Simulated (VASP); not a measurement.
## B2O3: energy above the lowest point against volume scale, fitted and tested on a withheld row

System: B2O3, 6 B and 9 O in the cell, space group P3_121. From the study “A VASP study of B2O3 (PBEsol + D3(BJ)): structure first, properties next”.

Method: PBEsol with D3(BJ); plane waves and PAW (B, O) (VASP 6.6.1). Settings shared by all rows: PAW datasets (B, O), PAW release PBE 64, 6×6×3 k-mesh, ENCUT 520 eV, ISMEAR 0, SIGMA 0.05 eV. Semilocal functionals usually underestimate gaps. No search among competing phases was made, and a listed structure need not be the one stable at ambient conditions. All values are for a static lattice at zero temperature.

The table, with one value held back:

| volume scale | energy above the lowest point (meV/atom) |
| --- | --- |
| 0.94 | 25.67 |
| 0.96 | 11.30 |
| 0.98 | 2.94 |
| 1 | 0.00 |
| 1.02 | 2.05 |
| 1.04 | 8.58 |
| 1.06 | ? |

What energy above the lowest point should the row at volume scale = 1.06 hold? Fit a suitable law to the other rows.

**Law.** Energy against volume follows the Birch–Murnaghan form, which is a polynomial in the Eulerian strain: third order, a cubic in t = (V/1)^(−2/3) − 1. In symbols, E = c0 + c1 t + c2 t² + c3 t³, with energy above the lowest point in meV/atom.

**Fit.** Least squares on 6 rows gives c0 = 0.010631, c1 = 27.4561, c2 = 13888 and c3 = -1706.6.

| volume scale | t | computed | fit | computed − fit |
| --- | --- | --- | --- | --- |
| 0.94 | 0.042113 | 25.67 | 25.670 | 0.000 |
| 0.96 | 0.027588 | 11.30 | 11.303 | -0.003 |
| 0.98 | 0.01356 | 2.94 | 2.932 | 0.008 |
| 1 | 0 | 0.00 | 0.011 | -0.011 |
| 1.02 | -0.013115 | 2.05 | 2.043 | 0.007 |
| 1.04 | -0.025808 | 8.58 | 8.582 | -0.002 |

The slope vanishes at t = -9.88e-4, so the minimum lies at V = 1 × (1 + t)^(−3/2) = 1.001.

Shape and fractional positions are held, so this modulus can lie above that of a cell free to relax.

**Prediction.** At volume scale = 1.06, t = -0.038101, so the law predicts 19.220 meV/atom. The computed value is 19.23 meV/atom, 0.010 above the prediction. The row lies beyond the fitted rows, so this is an extrapolation. The miss is 1.6 times the rms residual of the fit, 0.006.

Measured cost of this study's runs, whether or not they are used above (VASP, SCF, PBEsol+D3(BJ), B2O3, 15 atoms, k-mesh 6×6×3, cutoff 520 eV): 7 runs, 10 to 13 s each, on 8 MPI ranks of Intel Xeon 6975P-C (Granite Rapids), shared host.

[Hosts, paths, dates, database ids (printed as entryN), source tags and the programs' standing remarks are cut or masked in the printed files.]

[A measured line is paired with the nearest computed mode of its activity, which favours agreement.]

[In band tables of VASP the shares of atoms and orbitals are scaled to a sum of 1 inside the atoms' spheres.]
